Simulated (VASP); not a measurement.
# TlCuCl3 (Pm-3m) in VASP: further runs

One crystal, TlCuCl3, is run at these levels: LDA; tasks: single point.

Program: VASP 6.6.1. These are calculated values, not measurements. Logs are shortened: lines on timing, memory, paths and dates and some standing lists are left out, and cuts for length are marked.

## 1. Starting point

It takes space group Pm-3m (No. 221, cubic). The conventional cell has a = 4.820 Å, b = 4.820 Å, c = 4.820 Å, α = 90.00°, β = 90.00°, γ = 90.00°. Around Tl (site symmetry m-3m) lie 12 Cl at 3.41 Å. Around Cu (site symmetry m-3m) lie 6 Cl at 2.41 Å. Around Cl (site symmetry 4/mmm) lie 2 Cu at 2.41 Å.

The cell comes from a database or a generator and needn't be the stable form of this composition.

## 2. Single point, LDA

INCAR

```
PREC = Accurate
ENCUT = 520
EDIFF = 1E-6
ISMEAR = -1
SIGMA = 0.1
LREAL = F
LASPH = T
NELM = 100
ALGO = Normal
ISIF = 2
LWAVE = F
LCHARG = T
LELF = T
LVHAR = T
NBANDS = 30
```

KPOINTS

```
regular mesh
0
Gamma
  5 5 5
```

POSCAR

```
TlCuCl3
1.0
    4.8201365700      0.0000000000      0.0000000000
    0.0000000000      4.8201365700      0.0000000000
    0.0000000000      0.0000000000      4.8201365700
Tl Cu Cl
1 1 3
Direct
    0.0000000000      0.0000000000      0.0000000000
    0.5000000000      0.5000000000      0.5000000000
    0.0000000000      0.5000000000      0.5000000000
    0.5000000000      0.0000000000      0.5000000000
    0.5000000000      0.5000000000      0.0000000000
```

Potentials or basis: VASP PAW LDA potentials, release 64 (Tl_d, Cu, Cl).

Launch:

```sh
$ cat potpaw_LDA.64/Tl_d/POTCAR potpaw_LDA.64/Cu/POTCAR potpaw_LDA.64/Cl/POTCAR > POTCAR
$ mpirun -np 1 vasp_std > vasp.out
```

OUTCAR:

```text
PREC = Accurate
   ENCUT = 520
   EDIFF = 1E-6
   ISMEAR = -1
   LREAL = F
   LASPH = T
   NELM = 100
   ISIF = 2

 ion  position               nearest neighbor table
   1  0.000  0.000  0.000-
   2  0.500  0.500  0.500-   3 2.41   4 2.41   5 2.41   5 2.41   4 2.41   3 2.41
   3  0.000  0.500  0.500-   2 2.41   2 2.41
   4  0.500  0.000  0.500-   2 2.41   2 2.41
   5  0.500  0.500  0.000-   2 2.41   2 2.41

  LATTYP: Found a simple cubic cell.
 ALAT       =     4.8201365700

  Lattice vectors:

 A1 = (   4.8201365700,   0.0000000000,   0.0000000000)
 A2 = (   0.0000000000,   4.8201365700,   0.0000000000)
 A3 = (   0.0000000000,   0.0000000000,   4.8201365700)

Analysis of symmetry for initial positions (statically):
=====================================================================
 Subroutine PRICEL returns:
 Original cell was already a primitive cell.

 Routine SETGRP: Setting up the symmetry group for a
 simple cubic supercell.

 Subroutine GETGRP returns: Found 48 space group operations
 (whereof 48 operations were pure point group operations)
 out of a pool of 48 trial point group operations.

The static configuration has the point symmetry O_h .

Analysis of symmetry for dynamics (positions and initial velocities):
=====================================================================
 Subroutine PRICEL returns:
 Original cell was already a primitive cell.

 Routine SETGRP: Setting up the symmetry group for a
 simple cubic supercell.

 Subroutine GETGRP returns: Found 48 space group operations
 (whereof 48 operations were pure point group operations)
 out of a pool of 48 trial point group operations.

The dynamic configuration has the point symmetry O_h .

 Subroutine INISYM returns: Found 48 space group operations
 (whereof 48 operations are pure point group operations),
 and found     1 'primitive' translations

----------------------------------------------------------------------------------------

                                     Primitive cell

  volume of cell :     111.9897

  direct lattice vectors                    reciprocal lattice vectors
     4.820136570  0.000000000  0.000000000     0.207463001  0.000000000  0.000000000
     0.000000000  4.820136570  0.000000000     0.000000000  0.207463001  0.000000000
     0.000000000  0.000000000  4.820136570     0.000000000  0.000000000  0.207463001

  length of vectors
     4.820136570  4.820136570  4.820136570     0.207463001  0.207463001  0.207463001

  position of ions in fractional coordinates (direct lattice)
     0.000000000  0.000000000  0.000000000
     0.500000000  0.500000000  0.500000000
     0.000000000  0.500000000  0.500000000
     0.500000000  0.000000000  0.500000000
     0.500000000  0.500000000  0.000000000

  ion indices of the primitive-cell ions
   primitive index   ion index
                 1           1
                 2           2
                 3           3
                 4           4
                 5           5

----------------------------------------------------------------------------------------

 KPOINTS: regular mesh

Automatic generation of k-mesh.
 Grid dimensions read from file:
 generate k-points for:    5    5    5

 Generating k-lattice:

  Cartesian coordinates                     Fractional coordinates (reciprocal lattice)
     0.041492600  0.000000000  0.000000000     0.200000000  0.000000000  0.000000000
     0.000000000  0.041492600  0.000000000     0.000000000  0.200000000  0.000000000
     0.000000000  0.000000000  0.041492600     0.000000000  0.000000000  0.200000000

  Length of vectors
     0.041492600  0.041492600  0.041492600

  Shift w.r.t. Gamma in fractional coordinates (k-lattice)
     0.000000000  0.000000000  0.000000000

 Subroutine IBZKPT returns following result:
 ===========================================

 Found     10 irreducible k-points:

 Following reciprocal coordinates:
            Coordinates               Weight
  0.000000  0.000000  0.000000      1.000000
  0.200000  0.000000  0.000000      6.000000
  0.400000  0.000000  0.000000      6.000000
  0.200000  0.200000  0.000000     12.000000
  0.400000  0.200000  0.000000     24.000000
  0.400000  0.400000  0.000000     12.000000
  0.200000  0.200000  0.200000      8.000000
  0.400000  0.200000  0.200000     24.000000
  0.400000  0.400000  0.200000     24.000000
  0.400000  0.400000  0.400000      8.000000
   k-points           NKPTS =     10   k-points in BZ     NKDIM =     10   number of bands    NBANDS=     30
   number of dos      NEDOS =    301   number of ions     NIONS =      5
   total plane-waves  NPLWV =  46656
   dimension x,y,z NGX =    36 NGY =   36 NGZ =   36
   dimension x,y,z NGXF=    72 NGYF=   72 NGZF=   72
   ions per type =               1   1   3
   NGX,Y,Z   is equivalent  to a cutoff of  12.42, 12.42, 12.42 a.u.
   NGXF,Y,Z  is equivalent  to a cutoff of  24.83, 24.83, 24.83 a.u.
 SYSTEM =  unknown system
   PREC   = accura    normal or accurate (medium, high low for compatibility)
   ISTART =      0    job   : 0-new  1-cont  2-samecut
   ICHARG =      2    charge: 1-file 2-atom 10-const
   ISPIN  =      1    spin polarized calculation?
   LNONCOLLINEAR =      F non collinear calculations
   LSORBIT =      F    spin-orbit coupling
   LASPH  =      T    aspherical Exc in radial PAW
   ENCUT  =  520.0 eV  38.22 Ry    6.18 a.u.   8.96  8.96  8.96*2*pi/ulx,y,z
   NELM   =    100;   NELMIN=  2; NELMDL= -5     # of ELM steps
   EDIFF  = 0.1E-05   stopping-criterion for ELM
   LREAL  =      F    real-space projection
   EDIFFG = 0.1E-04   stopping-criterion for IOM
   NSW    =      0    number of steps for IOM
   IBRION =     -1    ionic relax: 0-MD 1-quasi-New 2-CG
   NFREE  =      0    steps in history (QN), initial steepest desc. (CG)
   ISIF   =      2    stress and relaxation
   ISYM   =      2    0-nonsym 1-usesym 2-fastsym
   POTIM  = 0.5000    time-step for ionic-motion
   TEBEG  =    0.0;   TEEND  =   0.0 temperature during run
   PSTRESS=    0.0 pullay stress
   NELECT =      45.0000    total number of electrons
   NUPDOWN=      -1.0000    fix difference up-down
   EMIN   =  10.00;   EMAX   =-10.00  energy-range for DOS
   EFERMI =   0.00;   METHOD = LEGACY
   ISMEAR =    -1;   SIGMA  =   0.10  broadening in eV -4-tet -1-fermi 0-gaus
   EFERMI_NEDOS =   21; number of points for ismear=-14 and -15
   IALGO  =     38    algorithm
   IMIX   =      4    mixing-type and parameters
     AMIX     =   0.40;   BMIX     =  1.00
     AMIX_MAG =   1.60;   BMIX_MAG =  1.00
  volume/ion in A,a.u.               =      22.40       151.15
  Fermi-wavevector in a.u.,A,eV,Ry     =   1.208054  2.282891 19.856265  1.459394
  Thomas-Fermi vector in A             =   2.343673
   LORBIT       =      0    0 simple, 1 ext, 2 COOP (PROOUT), +10 PAW based schemes
   GGA     = CA    functional components
   LHFCALC =     F    Hartree Fock is set to
   AEXX    =    0.0000 exact exchange contribution
   IVDW    =     0    specifies the selected vdW correction
   LEPSILON=     F    determine dielectric tensor
   LRPA    =     F    only Hartree local field effects (RPA)
 non-spin polarized calculation
  energy-cutoff  :      520.00
  volume of cell :      111.99
 maximum number of plane-waves:      3037
 NGX is ok and might be reduce to    36
   NGX = 17   NGY = 17   NGZ = 17

 number of electron      45.0000010 magnetization

 Free energy of the ion-electron system (eV)
  ---------------------------------------------------
  ext. energy  EPLUGINS =         0.00000000
  ---------------------------------------------------
  free energy    TOTEN  =       -17.88314606 eV

  energy without entropy =      -17.83737189  energy(sigma->0) =      -17.86025898

 E-fermi :   2.4420     XC(G=0):  -9.9818

 val. band max:        2.3590293137   @ k =   0.4000   0.2000   0.2000
 cond. band min:       3.0154785441   @ k =   0.4000   0.4000   0.4000
 fundamental gap:      0.6564492304
 Fermi energy:         2.4420359279

 k-point     1 :       0.0000    0.0000    0.0000
  band No.  band energies     occupation
      1     -12.2377      2.00000
      2     -11.0743      2.00000
      3     -11.0743      2.00000
      4      -6.7860      2.00000
      5      -6.7860      2.00000
      6      -6.7860      2.00000
[... 22 lines left out ...]
     29       9.9879      0.00000
     30      11.1427      0.00000

 k-point     2 :       0.2000    0.0000    0.0000
  band No.  band energies     occupation
      1     -12.1418      2.00000
      2     -11.1609      2.00000
      3     -11.0669      2.00000
      4      -6.7969      2.00000
      5      -6.7951      2.00000
      6      -6.7951      2.00000
[... 22 lines left out ...]
     29      10.9984      0.00000
     30      11.2949      0.00000

 k-point     3 :       0.4000    0.0000    0.0000
  band No.  band energies     occupation
      1     -11.9231      2.00000
      2     -11.3658      2.00000
      3     -11.0549      2.00000
      4      -6.8166      2.00000
      5      -6.8096      2.00000
      6      -6.8096      2.00000
[... 22 lines left out ...]
     29      11.7008      0.00000
     30      12.1199      0.00000

 k-point     4 :       0.2000    0.2000    0.0000
  band No.  band energies     occupation
      1     -12.0499      2.00000
      2     -11.1852      2.00000
      3     -11.1131      2.00000
      4      -6.8062      2.00000
      5      -6.7950      2.00000
      6      -6.7937      2.00000
[... 22 lines left out ...]
     29      11.8261      0.00000
     30      11.8510      0.00000

 k-point     5 :       0.4000    0.2000    0.0000
  band No.  band energies     occupation
      1     -11.8391      2.00000
      2     -11.3548      2.00000
      3     -11.1207      2.00000
      4      -6.8115      2.00000
      5      -6.8084      2.00000
      6      -6.7931      2.00000
[... 22 lines left out ...]
     29      11.8641      0.00000
     30      11.9272      0.00000

 k-point     6 :       0.4000    0.4000    0.0000
  band No.  band energies     occupation
      1     -11.6382      2.00000
      2     -11.3537      2.00000
      3     -11.2754      2.00000
      4      -6.8068      2.00000
      5      -6.8063      2.00000
      6      -6.8051      2.00000
[... 22 lines left out ...]
     29      11.2093      0.00000
     30      12.0437      0.00000

 k-point     7 :       0.2000    0.2000    0.2000
  band No.  band energies     occupation
      1     -11.9632      2.00000
      2     -11.1794      2.00000
      3     -11.1794      2.00000
      4      -6.8028      2.00000
      5      -6.8028      2.00000
      6      -6.7969      2.00000
[... 22 lines left out ...]
     29      11.2836      0.00000
     30      12.0655      0.00000

 k-point     8 :       0.4000    0.2000    0.2000
  band No.  band energies     occupation
      1     -11.7633      2.00000
      2     -11.3470      2.00000
      3     -11.1699      2.00000
      4      -6.8043      2.00000
      5      -6.7971      2.00000
      6      -6.7961      2.00000
[... 22 lines left out ...]
     29      11.6738      0.00000
     30      12.0147      0.00000

 k-point     9 :       0.4000    0.4000    0.2000
  band No.  band energies     occupation
      1     -11.5841      2.00000
      2     -11.3499      2.00000
      3     -11.2900      2.00000
      4      -6.7963      2.00000
      5      -6.7934      2.00000
      6      -6.7883      2.00000
[... 22 lines left out ...]
     29      10.7697      0.00000
     30      11.9681      0.00000

 k-point    10 :       0.4000    0.4000    0.4000
  band No.  band energies     occupation
      1     -11.4648      2.00000
      2     -11.3437      2.00000
      3     -11.3437      2.00000
      4      -6.7732      2.00000
      5      -6.7732      2.00000
      6      -6.7684      2.00000
[... 22 lines left out ...]
     29       9.7122      0.00000
     30      12.0821      0.00000

------------------------ aborting loop because EDIFF is reached ----------------------------------------

  FORCE on cell =-STRESS in cart. coord.  units (eV):
  Direction    XX          YY          ZZ          XY          YZ          ZX
  --------------------------------------------------------------------------------------
  -------------------------------------------------------------------------------------
  Total       -3.0912637     -3.0912637     -3.0912637     -0.0000000     -0.0000000      0.0000000
  in kB      -44.2250776    -44.2250776    -44.2250776     -0.0000000     -0.0000000      0.0000000
  external PRESSURE =     -44.2250776 kB  Pullay stress =       0.0000000 kB

 VOLUME and BASIS-vectors are now :
 -----------------------------------------------------------------------------
  energy-cutoff  :      520.00
  volume of cell :      111.99
      direct lattice vectors                 reciprocal lattice vectors
     4.820136570  0.000000000  0.000000000     0.207463001  0.000000000  0.000000000
     0.000000000  4.820136570  0.000000000     0.000000000  0.207463001  0.000000000
     0.000000000  0.000000000  4.820136570     0.000000000  0.000000000  0.207463001

 POSITION                                       TOTAL-FORCE (eV/Angst)
 -----------------------------------------------------------------------------------
      0.00000      0.00000      0.00000         0.000000      0.000000      0.000000
      2.41007      2.41007      2.41007         0.000000      0.000000      0.000000
      0.00000      2.41007      2.41007         0.000000      0.000000      0.000000
      2.41007      0.00000      2.41007         0.000000      0.000000      0.000000
      2.41007      2.41007      0.00000         0.000000      0.000000      0.000000
 -----------------------------------------------------------------------------------
    total drift:                                0.000000      0.000000      0.000000

  FREE ENERGIE OF THE ION-ELECTRON SYSTEM (eV)
  ---------------------------------------------------
  free  energy   TOTEN  =       -17.8831460639 eV

  energy  without entropy=      -17.8373718896  energy(sigma->0) =      -17.86025898
```

Wall time 28 s (1 thread of Intel Xeon Platinum 8488C (Sapphire Rapids), shared host); peak memory 0.18 GiB.

What came out:

- Free energy: -17.8831 eV
- Pressure: -4.4 GPa
- Band gap on the k mesh: none (metal or under the smearing width)

Caveat: an odd number of electrons without spin polarisation forces a metal; a magnetic or distorted state may lie lower; the run has no spin polarisation; semilocal functionals often make such compounds metallic where correlation or magnetic order opens a gap, which also shifts bond lengths. The run has no spin-orbit coupling, so splittings on Tl are missing.

## 3. Single point, LDA

INCAR

```
ALGO     = Normal         # electronic algorithm
EDIFF    = 1E-6           # SCF threshold, eV
ENCUT    = 520            # plane-wave cutoff, eV
ISIF     = 2              # what is computed and relaxed
ISMEAR   = -1             # smearing method
LASPH    = T              # aspherical terms in the spheres
LCHARG   = F              # write CHGCAR
LREAL    = F              # projectors in reciprocal space
LWAVE    = F              # write WAVECAR
NBANDS   = 30             # bands
NELM     = 100            # most SCF steps
PREC     = Accurate       # precision mode
SIGMA    = 0.1            # smearing width, eV
```

KPOINTS

```
k-points
0
Gamma
  5 5 5
```

POSCAR is that of step 2.

Potentials or basis: VASP PAW LDA potentials, release 64 (Tl_d, Cu, Cl).

Launch:

```sh
$ cat potpaw_LDA.64/Tl_d/POTCAR potpaw_LDA.64/Cu/POTCAR potpaw_LDA.64/Cl/POTCAR > POTCAR
$ mpirun -np 1 vasp_std > vasp.out
```

Wall time 30 s (1 thread of Intel Xeon Platinum 8488C (Sapphire Rapids), shared host); peak memory 0.18 GiB.

The run converged. Its results:

| Property | Result |
| --- | --- |
| Free energy | -17.8831 eV |
| Pressure | -4.4 GPa |
| Band gap on the k mesh | none (metal or under the smearing width) |

Levels at points of the mesh, in eV from the Fermi level:
```tsv
k point	band 21	band 22	band 23	band 24	band 25	band 26
(0.00, 0.00, 0.00)	-1.21	-1.21	-1.21	2.60	6.65	6.65
```

Caveat: an odd number of electrons without spin polarisation forces a metal; a magnetic or distorted state may lie lower; the run has no spin polarisation; semilocal functionals often make such compounds metallic where correlation or magnetic order opens a gap, which also shifts bond lengths. The run has no spin-orbit coupling, so splittings on Tl are missing.
